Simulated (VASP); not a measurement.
YN, 2 atoms in the cell. It takes space group F-43m (No. 216, cubic). Conventional cell: a = 5.296 Å, b = 5.296 Å, c = 5.296 Å, α = 90.00°, β = 90.00°, γ = 90.00°. Y (site symmetry -43m) has 4 N at 2.29 Å as nearest neighbours. N (site symmetry -43m) is surrounded by 4 Y at 2.29 Å. The cell comes from a database or a generator and needn't be the stable form of this composition.

| Property | Result |
| --- | --- |
| Program | VASP 6.6.1 |
| Task | G0W0 quasiparticle levels |
| Functional | PBE |
| Potentials or basis | VASP PAW PBE potentials, release 64 (Y_sv_GW, N_GW) |
| Cutoff | 450 eV |
| k mesh | 4 × 4 × 4 |
| Occupations | gaussian, width 0.01 eV |
| Spin | no spin polarisation |
| GW scheme | G0W0 |
| GW iterations | 1 |
| Cutoff of the response function | 180 |
| Frequency points | 50 |
| Empty bands | 203 |
| Further INCAR settings | ALGO = EVGW0; EDIFF = 1e-08; NBANDS = 211 |

Potentials or basis: VASP PAW PBE potentials, release 64 (Y_sv_GW, N_GW).

Run with:

```sh
$ cat potpaw_PBE.64/Y_sv_GW/POTCAR potpaw_PBE.64/N_GW/POTCAR > POTCAR
$ cp INCAR.step1 INCAR
$ mpirun -np 1 vasp_std > vasp.out
$ cp INCAR.step2 INCAR
$ mpirun -np 1 vasp_std > vasp.out
$ cp INCAR.step3 INCAR
$ mpirun -np 1 vasp_std > vasp.out
```

Hardware: 1 thread of Intel(R) Xeon(R) Platinum 8375C CPU @ 2.90GHz (Ice Lake), with other jobs on the host.

**Question.** How long does it take, and how much memory?

**Answer.** Run time: 3.1 min on 1 thread of Intel(R) Xeon(R) Platinum 8375C CPU @ 2.90GHz (Ice Lake), with other jobs on the host, peak memory 0.43 GiB. 
